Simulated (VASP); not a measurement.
# YSb (Fm-3m) in VASP: notebook

The runs below take YSb through single point, with PBEsol.

Everything below comes from runs of VASP 6.6.1. Logs are shortened: lines on timing, memory, paths and dates and some standing lists are left out, and cuts for length are marked.

## (1) Starting point

The structure is cubic, space group Fm-3m (No. 225). The conventional cell has a = 5.992 Å, b = 5.992 Å, c = 5.992 Å, α = 90.00°, β = 90.00°, γ = 90.00°. Around Y (site symmetry m-3m) lie 6 Sb at 3.00 Å. Around Sb (site symmetry m-3m) lie 6 Y at 3.00 Å.

## (2) Single point, PBEsol

File INCAR:

```
SYSTEM = YSb
PREC = Accurate
ENCUT = 520
EDIFF = 1E-6
ISMEAR = 0
SIGMA = 0.1
LREAL = .FALSE.
LASPH = .TRUE.
NELM = 100
ALGO = Normal
ISIF = 2
LWAVE = .FALSE.
LCHARG = .FALSE.
GGA = PS
NBANDS = 15
```

File KPOINTS:

```
regular mesh
0
G
  12 12 12
  0 0 0
```

File POSCAR:

```
YSb
1.0
    0.0000000000      2.9960773820      2.9960773820
    2.9960773820      0.0000000000      2.9960773820
    2.9960773820      2.9960773820      0.0000000000
Y Sb
1 1
Direct
    0.5000000000      0.5000000000      0.5000000000
    0.0000000000      0.0000000000      0.0000000000
```

Potentials or basis: VASP PAW PBE potentials, release 64 (Y_sv, Sb).

Command:

```
$ cat potpaw_PBE.64/Y_sv/POTCAR potpaw_PBE.64/Sb/POTCAR > POTCAR
$ mpirun -np 1 vasp_std > vasp.out
```

OUTCAR:

```text
SYSTEM = YSb
   PREC = Accurate
   ENCUT = 520
   EDIFF = 1E-6
   ISMEAR = 0
   LREAL = .FALSE.
   LASPH = .TRUE.
   NELM = 100
   ISIF = 2
   GGA = PS

 ion  position               nearest neighbor table
   1  0.500  0.500  0.500-   2 3.00   2 3.00   2 3.00   2 3.00   2 3.00   2 3.00
   2  0.000  0.000  0.000-   1 3.00   1 3.00   1 3.00   1 3.00   1 3.00   1 3.00

  LATTYP: Found a face centered cubic cell.
 ALAT       =     5.9921547640

  Lattice vectors:

 A1 = (   0.0000000000,   2.9960773820,   2.9960773820)
 A2 = (   2.9960773820,   0.0000000000,   2.9960773820)
 A3 = (   2.9960773820,   2.9960773820,   0.0000000000)

Analysis of symmetry for initial positions (statically):
=====================================================================
 Subroutine PRICEL returns:
 Original cell was already a primitive cell.

 Routine SETGRP: Setting up the symmetry group for a
 face centered cubic supercell.

 Subroutine GETGRP returns: Found 48 space group operations
 (whereof 48 operations were pure point group operations)
 out of a pool of 48 trial point group operations.

The static configuration has the point symmetry O_h .

Analysis of symmetry for dynamics (positions and initial velocities):
=====================================================================
 Subroutine PRICEL returns:
 Original cell was already a primitive cell.

 Routine SETGRP: Setting up the symmetry group for a
 face centered cubic supercell.

 Subroutine GETGRP returns: Found 48 space group operations
 (whereof 48 operations were pure point group operations)
 out of a pool of 48 trial point group operations.

The dynamic configuration has the point symmetry O_h .

 Subroutine INISYM returns: Found 48 space group operations
 (whereof 48 operations are pure point group operations),
 and found     1 'primitive' translations

----------------------------------------------------------------------------------------

                                     Primitive cell

  volume of cell :      53.7885

  direct lattice vectors                    reciprocal lattice vectors
     0.000000000  2.996077382  2.996077382    -0.166884875  0.166884875  0.166884875
     2.996077382  0.000000000  2.996077382     0.166884875 -0.166884875  0.166884875
     2.996077382  2.996077382  0.000000000     0.166884875  0.166884875 -0.166884875

  length of vectors
     4.237093268  4.237093268  4.237093268     0.289053083  0.289053083  0.289053083

  position of ions in fractional coordinates (direct lattice)
     0.500000000  0.500000000  0.500000000
     0.000000000  0.000000000  0.000000000

  ion indices of the primitive-cell ions
   primitive index   ion index
                 1           1
                 2           2

----------------------------------------------------------------------------------------

 KPOINTS: regular mesh

Automatic generation of k-mesh.
 Grid dimensions read from file:
 generate k-points for:   12   12   12

 Generating k-lattice:

  Cartesian coordinates                     Fractional coordinates (reciprocal lattice)
    -0.013907073  0.013907073  0.013907073     0.083333333  0.000000000  0.000000000
     0.013907073 -0.013907073  0.013907073     0.000000000  0.083333333  0.000000000
     0.013907073  0.013907073 -0.013907073     0.000000000  0.000000000  0.083333333

  Length of vectors
     0.024087757  0.024087757  0.024087757

  Shift w.r.t. Gamma in fractional coordinates (k-lattice)
     0.000000000  0.000000000  0.000000000

 Subroutine IBZKPT returns following result:
 ===========================================

 Found     72 irreducible k-points:

 Following reciprocal coordinates:
            Coordinates               Weight
  0.000000  0.000000  0.000000      1.000000
  0.083333  0.000000  0.000000      8.000000
  0.166667  0.000000  0.000000      8.000000
  0.250000  0.000000  0.000000      8.000000
  0.333333  0.000000  0.000000      8.000000
  0.416667  0.000000  0.000000      8.000000
[... 16 lines left out ...]
  0.500000  0.166667  0.000000     24.000000
 -0.416667  0.166667  0.000000     24.000000
 [... further k-points ...]
   k-points           NKPTS =     72   k-points in BZ     NKDIM =     72   number of bands    NBANDS=     15
   number of dos      NEDOS =    301   number of ions     NIONS =      2
   total plane-waves  NPLWV =  32768
   dimension x,y,z NGX =    32 NGY =   32 NGZ =   32
   dimension x,y,z NGXF=    64 NGYF=   64 NGZF=   64
   ions per type =               1   1
   NGX,Y,Z   is equivalent  to a cutoff of  12.56, 12.56, 12.56 a.u.
   NGXF,Y,Z  is equivalent  to a cutoff of  25.11, 25.11, 25.11 a.u.
 SYSTEM =  YSb
   PREC   = accura    normal or accurate (medium, high low for compatibility)
   ISTART =      0    job   : 0-new  1-cont  2-samecut
   ICHARG =      2    charge: 1-file 2-atom 10-const
   ISPIN  =      1    spin polarized calculation?
   LNONCOLLINEAR =      F non collinear calculations
   LSORBIT =      F    spin-orbit coupling
   LASPH  =      T    aspherical Exc in radial PAW
   ENCUT  =  520.0 eV  38.22 Ry    6.18 a.u.   7.88  7.88  7.88*2*pi/ulx,y,z
   NELM   =    100;   NELMIN=  2; NELMDL= -5     # of ELM steps
   EDIFF  = 0.1E-05   stopping-criterion for ELM
   LREAL  =      F    real-space projection
   EDIFFG = 0.1E-04   stopping-criterion for IOM
   NSW    =      0    number of steps for IOM
   IBRION =     -1    ionic relax: 0-MD 1-quasi-New 2-CG
   NFREE  =      0    steps in history (QN), initial steepest desc. (CG)
   ISIF   =      2    stress and relaxation
   ISYM   =      2    0-nonsym 1-usesym 2-fastsym
   POTIM  = 0.5000    time-step for ionic-motion
   TEBEG  =    0.0;   TEEND  =   0.0 temperature during run
   PSTRESS=    0.0 pullay stress
   NELECT =      16.0000    total number of electrons
   NUPDOWN=      -1.0000    fix difference up-down
   EMIN   =  10.00;   EMAX   =-10.00  energy-range for DOS
   EFERMI =   0.00;   METHOD = LEGACY
   ISMEAR =     0;   SIGMA  =   0.10  broadening in eV -4-tet -1-fermi 0-gaus
   EFERMI_NEDOS =   21; number of points for ismear=-14 and -15
   IALGO  =     38    algorithm
   IMIX   =      4    mixing-type and parameters
     AMIX     =   0.40;   BMIX     =  1.00
     AMIX_MAG =   1.60;   BMIX_MAG =  1.00
  volume/ion in A,a.u.               =      26.89       181.49
  Fermi-wavevector in a.u.,A,eV,Ry     =   1.092828  2.065145 16.249070  1.194273
  Thomas-Fermi vector in A             =   2.229101
   LORBIT       =      0    0 simple, 1 ext, 2 COOP (PROOUT), +10 PAW based schemes
   GGA     = PS    functional components
   LHFCALC =     F    Hartree Fock is set to
   AEXX    =    0.0000 exact exchange contribution
   IVDW    =     0    specifies the selected vdW correction
   LEPSILON=     F    determine dielectric tensor
   LRPA    =     F    only Hartree local field effects (RPA)
 non-spin polarized calculation
 Gauss-broadening in eV      SIGMA  =   0.10
  energy-cutoff  :      520.00
  volume of cell :       53.79
 maximum number of plane-waves:      1464
   NGX = 15   NGY = 15   NGZ = 15

 number of electron      16.0000000 magnetization

 Free energy of the ion-electron system (eV)
  ---------------------------------------------------
  ext. energy  EPLUGINS =         0.00000000
  ---------------------------------------------------
  free energy    TOTEN  =       -13.73166815 eV

  energy without entropy =      -13.72998445  energy(sigma->0) =      -13.73082630

 E-fermi :   5.7396     XC(G=0): -10.2105

 val. band max:        5.7039995570   @ k =   0.5000   0.4167   0.0000
 cond. band min:       5.7574044045   @ k =   0.0833   0.0000   0.0000
 fundamental gap:      0.0534048475
 Fermi energy:         5.7395687692

 k-point     1 :       0.0000    0.0000    0.0000
  band No.  band energies     occupation
      1     -36.6446      2.00000
      2     -16.6649      2.00000
      3     -16.6649      2.00000
      4     -16.6649      2.00000
      5      -4.4502      2.00000
      6       6.7225      0.00000
      7       6.7225      0.00000
      8       6.7225      0.00000
      9       6.8365      0.00000
     10       6.8365      0.00000
     11       6.8365      0.00000
     12       7.6041      0.00000
     13       7.6041      0.00000
     14      10.5257      0.00000
     15      12.2757      0.00000

 k-point     2 :       0.0833    0.0000    0.0000
  band No.  band energies     occupation
      1     -36.6440      2.00000
      2     -16.6761      2.00000
      3     -16.6652      2.00000
      4     -16.6652      2.00000
      5      -4.3634      2.00000
      6       5.7574      0.80086
      7       6.0558      0.00001
      8       6.0558      0.00001
      9       7.0236      0.00000
     10       7.0236      0.00000
     11       7.3362      0.00000
     12       8.2974      0.00000
     13       8.2974      0.00000
     14      11.0177      0.00000
     15      12.5362      0.00000

 k-point     3 :       0.1667    0.0000    0.0000
  band No.  band energies     occupation
      1     -36.6424      2.00000
      2     -16.7064      2.00000
      3     -16.6662      2.00000
      4     -16.6662      2.00000
      5      -4.1124      2.00000
      6       4.5415      2.00000
      7       5.2943      2.00000
      8       5.2943      2.00000
      9       7.2858      0.00000
     10       7.2858      0.00000
     11       7.5511      0.00000
     12       9.4214      0.00000
     13       9.4214      0.00000
     14      12.0275      0.00000
     15      13.1592      0.00000
[... 343 lines left out ...]
 k-point    23 :       0.5000    0.1667    0.0000
  band No.  band energies     occupation
      1     -36.6349      2.00000
      2     -16.8067      2.00000
      3     -16.6940      2.00000
      4     -16.6817      2.00000
      5      -2.7968      2.00000
      6       1.7571      2.00000
      7       3.6261      2.00000
      8       4.0848      2.00000
      9       7.7505      0.00000
     10       9.0382      0.00000
     11       9.2094      0.00000
     12      10.4287      0.00000
     13      11.0527      0.00000
     14      12.1140      0.00000
     15      14.0317      0.00000

 k-point    24 :      -0.4167    0.1667    0.0000
  band No.  band energies     occupation
      1     -36.6348      2.00000
      2     -16.8085      2.00000
      3     -16.7002      2.00000
      4     -16.6763      2.00000
      5      -2.7311      2.00000
      6       1.6543      2.00000
      7       3.6123      2.00000
      8       3.9507      2.00000
      9       8.4058      0.00000
     10       8.7480      0.00000
     11       8.8734      0.00000
     12      10.5969      0.00000
     13      11.2145      0.00000
     14      11.8611      0.00000
     15      14.2290      0.00000

 [... further k-points ...]
[... 5 lines left out ...]
  --------------------------------------------------------------------------------------
  -------------------------------------------------------------------------------------
  Total        1.5577837      1.5577837      1.5577837      0.0000000      0.0000000     -0.0000000
  in kB       46.4011415     46.4011415     46.4011415      0.0000000      0.0000000     -0.0000000
  external PRESSURE =      46.4011415 kB  Pullay stress =       0.0000000 kB

 VOLUME and BASIS-vectors are now :
 -----------------------------------------------------------------------------
  energy-cutoff  :      520.00
  volume of cell :       53.79
      direct lattice vectors                 reciprocal lattice vectors
     0.000000000  2.996077382  2.996077382    -0.166884875  0.166884875  0.166884875
     2.996077382  0.000000000  2.996077382     0.166884875 -0.166884875  0.166884875
     2.996077382  2.996077382  0.000000000     0.166884875  0.166884875 -0.166884875

 POSITION                                       TOTAL-FORCE (eV/Angst)
 -----------------------------------------------------------------------------------
      2.99608      2.99608      2.99608        -0.000000     -0.000000      0.000000
      0.00000      0.00000      0.00000         0.000000      0.000000     -0.000000
 -----------------------------------------------------------------------------------
    total drift:                               -0.000000     -0.000000      0.000000

  FREE ENERGIE OF THE ION-ELECTRON SYSTEM (eV)
  ---------------------------------------------------
  free  energy   TOTEN  =       -13.7316681529 eV

  energy  without entropy=      -13.7299844467  energy(sigma->0) =      -13.73082630
```

Run time: 21 s. Hardware: 1 thread of Intel Xeon 6975P-C (Granite Rapids), shared host; peak memory 0.23 GiB.

What came out:

| Item | Value |
| --- | --- |
| Free energy | -13.7317 eV |
| Pressure | 4.6 GPa |
| Band gap on the k mesh | none (metal or under the smearing width) |

Caveat: the PAW data sets were made with another functional, which shifts forces and pressure a little.

## (3) Single point, PBEsol

This run uses another cell than the first one, of 27.75 Å³/atom, 1.032 times its volume.

INCAR: that of step 2 with these lines changed.

```diff
@@ -3,3 +3,3 @@
 ENCUT = 520
-EDIFF = 1E-6
+EDIFF = 1E-7
 ISMEAR = 0
@@ -8,3 +8,3 @@
 LASPH = .TRUE.
-NELM = 100
+NELM = 80
 ALGO = Normal
```

File KPOINTS:

```
Automatic mesh
0
G
  12 12 12
  0 0 0
```

File POSCAR:

```
YSb
1.0
    0.0000000000      3.0276173564      3.0276173564
    3.0276173564      0.0000000000      3.0276173564
    3.0276173564      3.0276173564      0.0000000000
Y Sb
1 1
Direct
    0.5000000000      0.5000000000      0.5000000000
    0.0000000000      0.0000000000      0.0000000000
```

Potentials or basis: VASP PAW PBE potentials, release 64 (Y_sv, Sb).

Command:

```
$ cat potpaw_PBE.64/Y_sv/POTCAR potpaw_PBE.64/Sb/POTCAR > POTCAR
$ mpirun -np 1 vasp_std > vasp.out
```

Wall time 24 s (1 thread of Intel Xeon 6975P-C (Granite Rapids), shared host); peak memory 0.23 GiB.

Results (log left out):

| Item | Value |
| --- | --- |
| Free energy | -13.7680 eV |
| Pressure | 2.2 GPa |
| Band gap on the k mesh | none (metal or under the smearing width) |

Levels at points of the mesh, in eV from the Fermi level:
| k point | band 6 | band 7 | band 8 | band 9 | band 10 | band 11 |
| --- | --- | --- | --- | --- | --- | --- |
| (0.00, 0.00, 0.00) | 0.90 | 0.90 | 0.90 | 1.09 | 1.09 | 1.09 |
| (0.50, 0.00, 0.00) | -4.40 | -1.86 | -1.86 | 3.07 | 3.07 | 3.36 |
| (0.50, 0.50, 0.00) | -2.96 | -0.66 | -0.66 | -0.59 | 2.72 | 3.20 |

Caveat: the PAW data sets were made with another functional, which shifts forces and pressure a little.

## (4) Single point, PBEsol

This run uses another cell than the first one, of 29.47 Å³/atom, 1.096 times its volume.

File INCAR:

```
PREC = Accurate
ENCUT = 520
EDIFF = 1E-6
ISMEAR = 0
SIGMA = 0.1
LREAL = False
LASPH = True
NELM = 100
ALGO = Normal
ISIF = 2
LWAVE = False
LCHARG = False
GGA = PS
NBANDS = 15
```

File KPOINTS:

```
Automatic mesh
0
Gamma
  12 12 12
```

File POSCAR:

```
YSb
1.0
    0.0000000000      3.0887978269      3.0887978269
    3.0887978269      0.0000000000      3.0887978269
    3.0887978269      3.0887978269      0.0000000000
Y Sb
1 1
Direct
    0.5000000000      0.5000000000      0.5000000000
    0.0000000000      0.0000000000      0.0000000000
```

Command:

```
$ cat potpaw_PBE.64/Y_sv/POTCAR potpaw_PBE.64/Sb/POTCAR > POTCAR
$ mpirun -np 1 vasp_std > vasp.out
```

Wall time 24 s (1 thread of Intel Xeon 6975P-C (Granite Rapids), shared host); peak memory 0.23 GiB.

It converged, with:

| Quantity | Value |
| --- | --- |
| Free energy | -13.7707 eV |
| Pressure | -1.8 GPa |
| Band gap on the k mesh | none (metal or under the smearing width) |

Levels at points of the mesh, in eV from the Fermi level:
```
           k point  band 6  band 7  band 8  band 9  band 10  band 11
(0.00, 0.00, 0.00)    0.75    0.75    0.75    1.06     1.06     1.06
(0.50, 0.00, 0.00)   -4.24   -1.79   -1.79    2.88     2.88     3.13
(0.50, 0.50, 0.00)   -2.91   -0.74   -0.74   -0.49     2.53     2.86
```

Caveat: the PAW data sets were made with another functional, which shifts forces and pressure a little. Spin-orbit coupling is left out, which matters for the levels of Sb.

(Part 1 of 2 ends here.)
